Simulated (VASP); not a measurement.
# YbB6 (P1) in VASP: a series of runs

Runs on YbB6. Level: LDA. Tasks: single point.

Everything below comes from runs of VASP 6.6.1. Logs are shortened: lines on timing, memory, paths and dates and some standing lists are left out, and cuts for length are marked.

### 1 The cell of the first run

The typed cell holds 7 atoms: a = 4.144 Å, b = 4.144 Å, c = 4.144 Å, α = 90.00°, β = 90.00°, γ = 90.00°.

### 2 Single point, LDA

File INCAR:

```
ALGO     = Normal         # electronic algorithm
EDIFF    = 1E-7           # SCF threshold, eV
ENCUT    = 520            # plane-wave cutoff, eV
GGA      = CA             # functional
ISIF     = 2              # what is computed and relaxed
ISMEAR   = -1             # smearing method
LASPH    = True           # aspherical terms in the spheres
LCHARG   = False          # write CHGCAR
LREAL    = False          # projectors in reciprocal space
LWAVE    = False          # write WAVECAR
NBANDS   = 30             # bands
NELM     = 60             # most SCF steps
PREC     = Accurate       # precision mode
SIGMA    = 0.1            # smearing width, eV
```

File KPOINTS:

```
k-points
0
Gamma
  2 2 2
```

File POSCAR:

```
YbB6
1.0
    4.1444000000      0.0000000000      0.0000000000
    0.0000000000      4.1444000000      0.0000000000
    0.0000000000      0.0000000000      4.1444000000
Yb B
1 6
Direct
    0.0002041309      0.0006565486     -0.0006553421
    0.1854220152      0.4978069202      0.4950678023
    0.4972589518      0.1948933501      0.4971595406
    0.8032267638      0.4943871248      0.5023631889
    0.4939981662      0.8080098446      0.4970528906
    0.4997249300      0.4994266963      0.1903597626
    0.5007132516      0.4969510665      0.8076312615
```

Potentials or basis: VASP PAW PBE potentials, release 64 (Yb, B).

Started as:

```console
$ cat potpaw_PBE.64/Yb/POTCAR potpaw_PBE.64/B/POTCAR > POTCAR
$ mpirun -np 1 vasp_std > vasp.out
```

OUTCAR:

```text
EDIFF = 1E-7
   ENCUT = 520
   GGA = CA
   ISIF = 2
   ISMEAR = -1
   LASPH = True
   LREAL = False
   NELM = 60
   PREC = Accurate

 ion  position               nearest neighbor table
   1  0.000  0.001  0.999-
   2  0.185  0.498  0.495-   4 1.58   3 1.80   5 1.81   6 1.81   7 1.84
   3  0.497  0.195  0.497-   5 1.60   4 1.77   6 1.79   7 1.80   2 1.80
   4  0.803  0.494  0.502-   2 1.58   3 1.77   7 1.78   6 1.80   5 1.83
   5  0.494  0.808  0.497-   3 1.60   6 1.80   2 1.81   7 1.82   4 1.83
   6  0.500  0.499  0.190-   7 1.59   3 1.79   5 1.80   4 1.80   2 1.81
   7  0.501  0.497  0.808-   6 1.59   4 1.78   3 1.80   5 1.82   2 1.84

  LATTYP: Found a simple cubic cell.
 ALAT       =     4.1444000000

  Lattice vectors:

 A1 = (   4.1444000000,   0.0000000000,   0.0000000000)
 A2 = (   0.0000000000,   4.1444000000,   0.0000000000)
 A3 = (   0.0000000000,   0.0000000000,   4.1444000000)

Analysis of symmetry for initial positions (statically):
=====================================================================
 Subroutine PRICEL returns:
 Original cell was already a primitive cell.

 Routine SETGRP: Setting up the symmetry group for a
 simple cubic supercell.

 Subroutine GETGRP returns: Found  1 space group operations
 (whereof  1 operations were pure point group operations)
 out of a pool of 48 trial point group operations.

The static configuration has the point symmetry C_1 .

Analysis of symmetry for dynamics (positions and initial velocities):
=====================================================================
 Subroutine PRICEL returns:
 Original cell was already a primitive cell.

 Routine SETGRP: Setting up the symmetry group for a
 simple cubic supercell.

 Subroutine GETGRP returns: Found  1 space group operations
 (whereof  1 operations were pure point group operations)
 out of a pool of 48 trial point group operations.

The dynamic configuration has the point symmetry C_1 .

 Subroutine INISYM returns: Found  1 space group operations
 (whereof  1 operations are pure point group operations),
 and found     1 'primitive' translations

----------------------------------------------------------------------------------------

                                     Primitive cell

  volume of cell :      71.1844

  direct lattice vectors                    reciprocal lattice vectors
     4.144400000  0.000000000  0.000000000     0.241289451  0.000000000  0.000000000
[... 82 lines left out ...]
   NSW    =      0    number of steps for IOM
   IBRION =     -1    ionic relax: 0-MD 1-quasi-New 2-CG
   NFREE  =      0    steps in history (QN), initial steepest desc. (CG)
   ISIF   =      2    stress and relaxation
   ISYM   =      2    0-nonsym 1-usesym 2-fastsym
   POTIM  = 0.5000    time-step for ionic-motion
   TEBEG  =    0.0;   TEEND  =   0.0 temperature during run
   PSTRESS=    0.0 pullay stress
   NELECT =      42.0000    total number of electrons
   NUPDOWN=      -1.0000    fix difference up-down
   EMIN   =  10.00;   EMAX   =-10.00  energy-range for DOS
   EFERMI =   0.00;   METHOD = LEGACY
   ISMEAR =    -1;   SIGMA  =   0.10  broadening in eV -4-tet -1-fermi 0-gaus
   EFERMI_NEDOS =   21; number of points for ismear=-14 and -15
   IALGO  =     38    algorithm
   IMIX   =      4    mixing-type and parameters
     AMIX     =   0.40;   BMIX     =  1.00
     AMIX_MAG =   1.60;   BMIX_MAG =  1.00
  volume/ion in A,a.u.               =      10.17        68.63
  Fermi-wavevector in a.u.,A,eV,Ry     =   1.373081  2.594747 25.651776  1.885352
  Thomas-Fermi vector in A             =   2.498630
   LORBIT       =      0    0 simple, 1 ext, 2 COOP (PROOUT), +10 PAW based schemes
   GGA     = CA    functional components
   LHFCALC =     F    Hartree Fock is set to
   AEXX    =    0.0000 exact exchange contribution
   IVDW    =     0    specifies the selected vdW correction
   LEPSILON=     F    determine dielectric tensor
   LRPA    =     F    only Hartree local field effects (RPA)
 non-spin polarized calculation
  energy-cutoff  :      520.00
  volume of cell :       71.18
 maximum number of plane-waves:      1936
 NGX is ok and might be reduce to    32
   NGX = 15   NGY = 15   NGZ = 15

 number of electron      41.9999973 magnetization

 Free energy of the ion-electron system (eV)
  ---------------------------------------------------
  ext. energy  EPLUGINS =         0.00000000
  ---------------------------------------------------
  free energy    TOTEN  =       -49.88214175 eV

  energy without entropy =      -49.80600061  energy(sigma->0) =      -49.84407118

 E-fermi :   4.3506     XC(G=0): -11.4699

 val. band max:        3.9320398135   @ k =   0.0000   0.5000   0.0000
 cond. band min:       4.5502415677   @ k =   0.5000   0.0000   0.0000
 fundamental gap:      0.6182017542
 Fermi energy:         4.3506427768

 k-point     1 :       0.0000    0.0000    0.0000
  band No.  band energies     occupation
      1     -47.0482      2.00000
      2     -19.5169      2.00000
      3     -19.5153      2.00000
      4     -19.5139      2.00000
      5     -10.1256      2.00000
      6      -3.0159      2.00000
[... 253 lines left out ...]
     29      10.9368      0.00000
     30      11.0346      0.00000

------------------------ aborting loop because EDIFF is reached ----------------------------------------

  FORCE on cell =-STRESS in cart. coord.  units (eV):
  Direction    XX          YY          ZZ          XY          YZ          ZX
  --------------------------------------------------------------------------------------
  -------------------------------------------------------------------------------------
  Total       -5.0783550     -5.2844414     -5.1012122      0.2561950      0.0951169     -0.3039913
  in kB     -114.3006354   -118.9391070   -114.8150916      5.7662860      2.1408361     -6.8420585
  external PRESSURE =    -116.0182780 kB  Pullay stress =       0.0000000 kB

 VOLUME and BASIS-vectors are now :
 -----------------------------------------------------------------------------
  energy-cutoff  :      520.00
  volume of cell :       71.18
      direct lattice vectors                 reciprocal lattice vectors
     4.144400000  0.000000000  0.000000000     0.241289451  0.000000000  0.000000000
     0.000000000  4.144400000  0.000000000     0.000000000  0.241289451  0.000000000
     0.000000000  0.000000000  4.144400000     0.000000000  0.000000000  0.241289451

 POSITION                                       TOTAL-FORCE (eV/Angst)
 -----------------------------------------------------------------------------------
      0.00085      0.00272      4.14168        -0.033635     -0.037094     -0.016486
      0.76846      2.06311      2.05176         2.263583      0.083805      0.191801
      2.06084      0.80772      2.06043        -0.152150      1.155142      0.053585
      3.32889      2.04894      2.08199        -1.781232      0.282451     -0.183956
      2.04733      3.34872      2.05999         0.051977     -1.715030      0.066258
      2.07106      2.06982      0.78893        -0.134753      0.053921      1.907189
      2.07516      2.05956      3.34715        -0.213791      0.176804     -2.018390
 -----------------------------------------------------------------------------------
    total drift:                                0.000130      0.000385     -0.000319

  FREE ENERGIE OF THE ION-ELECTRON SYSTEM (eV)
  ---------------------------------------------------
  free  energy   TOTEN  =       -49.8821417513 eV

  energy  without entropy=      -49.8060006077  energy(sigma->0) =      -49.84407118
```

OSZICAR:

```text
N       E                     dE             d eps       ncg     rms          rms(c)
DAV:   1     0.240328943729E+03    0.24033E+03   -0.16315E+04   742   0.822E+03
DAV:   2    -0.230084224862E+02   -0.26334E+03   -0.24971E+03   772   0.949E+02
DAV:   3    -0.558154531498E+02   -0.32807E+02   -0.31721E+02   776   0.156E+02
[... 30 lines left out ...]
DAV:  34    -0.498821624743E+02   -0.14554E-04   -0.43934E-05   684   0.181E-01    0.268E-01
DAV:  35    -0.498821498793E+02    0.12595E-04   -0.65241E-06   832   0.671E-02    0.182E-01
DAV:  36    -0.498821437308E+02    0.61485E-05   -0.46863E-06   728   0.724E-02    0.600E-02
DAV:  37    -0.498821418449E+02    0.18859E-05   -0.36784E-06   698   0.497E-02    0.840E-03
DAV:  38    -0.498821417513E+02    0.93560E-07   -0.79754E-07   736   0.106E-02
   1 F= -.49882142E+02 E0= -.49844071E+02  d E =-.761411E-01
```

stdout:

```text
POSCAR found type information on POSCAR YbB
 POSCAR found :  2 types and       7 ions
 scaLAPACK will be used
 -----------------------------------------------------------------------------
|                                                                             |
|                                                                             |
|     You enforced a specific xc type in the INCAR file but a different       |
|     I HOPE YOU KNOW WHAT YOU ARE DOING!                                     |
|                                                                             |
 -----------------------------------------------------------------------------

 LDA part: xc-table for (Slater(with rela. corr.)+CA(PZ))
 , standard interpolation
 POSCAR, INCAR and KPOINTS ok, starting setup
 FFT: planning ... GRIDC
 FFT: planning ... GRID_SOFT
 FFT: planning ... GRID
 WAVECAR not read
 entering main loop
```

Run time: 23 s. Hardware: 1 thread of Intel Xeon 6975P-C (Granite Rapids), shared host; peak memory 0.16 GiB.

Results:

```
Free energy            : -49.8821 eV
Pressure               : -11.6 GPa
Largest force          : 2.273 eV/Å
Band gap on the k mesh : 0.62 eV, indirect (the least direct gap lies 2.3 meV higher)
```

Forces in eV/Å, atoms in the order of the input:
```
Yb  -0.034 -0.037 -0.016
B    2.264  0.084  0.192
B   -0.152  1.155  0.054
B   -1.781  0.282 -0.184
B    0.052 -1.715  0.066
B   -0.135  0.054  1.907
B   -0.214  0.177 -2.018
```

Caveat: the k points lie up to 0.76 Å⁻¹ apart; the PAW data sets were made with another functional, which shifts forces and pressure a little; spin-orbit coupling is left out, which moves the levels of the heavy elements; without U or exact exchange the f levels are misplaced, which can shift volumes.

### 3 Single point, LDA

File INCAR:

```
SYSTEM = YbB6
PREC = Accurate
ENCUT = 520
EDIFF = 1E-6
ISMEAR = -1
SIGMA = 0.1
LREAL = .False.
LASPH = .True.
NELM = 60
ALGO = Normal
ISIF = 2
LWAVE = .False.
LCHARG = .True.
GGA = CA
LELF = .True.
LVHAR = .True.
NBANDS = 30
```

File KPOINTS:

```
Automatic mesh
0
Gamma
  2 2 2
  0 0 0
```

File POSCAR:

```
YbB6
1.0
    4.1444000000      0.0000000000      0.0000000000
    0.0000000000      4.1444000000      0.0000000000
    0.0000000000      0.0000000000      4.1444000000
Yb B
1 6
Direct
   -0.0016291864     -0.0002762764     -0.0005371103
    0.1979191198      0.5032260400      0.4887532574
    0.4863789692      0.1986536049      0.5057026349
    0.7880769231      0.4888878969      0.4983995271
    0.4911326127      0.7908966316      0.4959019400
    0.4939359135      0.4970437216      0.1943106360
    0.4989081652      0.5055581025      0.7895159734
```

Potentials or basis: VASP PAW PBE potentials, release 64 (Yb, B).

Started as:

```console
$ cat potpaw_PBE.64/Yb/POTCAR potpaw_PBE.64/B/POTCAR > POTCAR
$ mpirun -np 1 vasp_std > vasp.out
```

It took 23 s on 1 thread of Intel Xeon 6975P-C (Granite Rapids), shared host; peak memory 0.16 GiB.

The run converged. Its results:

```yaml
Free_energy: -49.9007 eV
Pressure: -9.7 GPa
Largest_force: 1.754 eV/Å
Band_gap_on_the_k_mesh: 0.48 eV, indirect (the least direct gap lies 4.6 meV higher)
```

Forces on the atoms (eV/Å):
```
Yb  -0.065 -0.018 -0.033
B   -1.624 -0.559  0.326
B    0.227 -1.044 -0.595
B    1.560  0.412 -0.486
B    0.179  1.740 -0.128
B    0.135 -0.024 -0.625
B   -0.411 -0.506  1.541
```

Stress tensor (GPa, compression positive):
```
-9.65  0.85 -1.31
 0.85 -9.74  0.00
-1.31  0.00 -9.81
```

Levels at points of the mesh, in eV from the valence-band top:
| k point | band 17 | band 18 | band 19 | band 20 | band 21 | band 22 | band 23 | band 24 | band 25 | band 26 |
| --- | --- | --- | --- | --- | --- | --- | --- | --- | --- | --- |
| (0.00, 0.00, 0.00) | -0.21 | -0.10 | -0.07 | -0.06 | -0.06 | 3.14 | 3.27 | 3.41 | 3.83 | 3.84 |
| (0.50, 0.00, 0.00) | -0.11 | -0.11 | -0.07 | -0.01 | 0.00 | 0.51 | 3.47 | 3.58 | 3.60 | 4.62 |
| (0.00, 0.50, 0.00) | -0.12 | -0.11 | -0.07 | -0.01 | 0.00 | 0.49 | 3.46 | 3.50 | 3.74 | 4.62 |
| (0.00, 0.00, 0.50) | -0.11 | -0.10 | -0.07 | -0.01 | 0.00 | 0.48 | 3.45 | 3.59 | 3.71 | 4.61 |
| (0.50, 0.50, 0.00) | -0.14 | -0.12 | -0.08 | -0.05 | -0.04 | 3.37 | 3.47 | 4.82 | 5.21 | 5.46 |
| (0.00, 0.50, 0.50) | -0.14 | -0.12 | -0.08 | -0.05 | -0.05 | 3.50 | 3.51 | 4.83 | 5.25 | 5.43 |
| (0.50, 0.00, 0.50) | -0.14 | -0.12 | -0.08 | -0.06 | -0.04 | 3.39 | 3.55 | 4.83 | 5.25 | 5.43 |
| (0.50, 0.50, 0.50) | -0.14 | -0.13 | -0.11 | -0.11 | -0.10 | 3.45 | 5.74 | 6.24 | 6.24 | 6.29 |

Caveat: the k points lie up to 0.76 Å⁻¹ apart; the PAW data sets were made with another functional, which shifts forces and pressure a little; spin-orbit coupling is left out, which moves the levels of the heavy elements; without U or exact exchange the f levels are misplaced, which can shift volumes. Spin polarisation is off, so any magnetic state and its effect on volume and gap are missing.
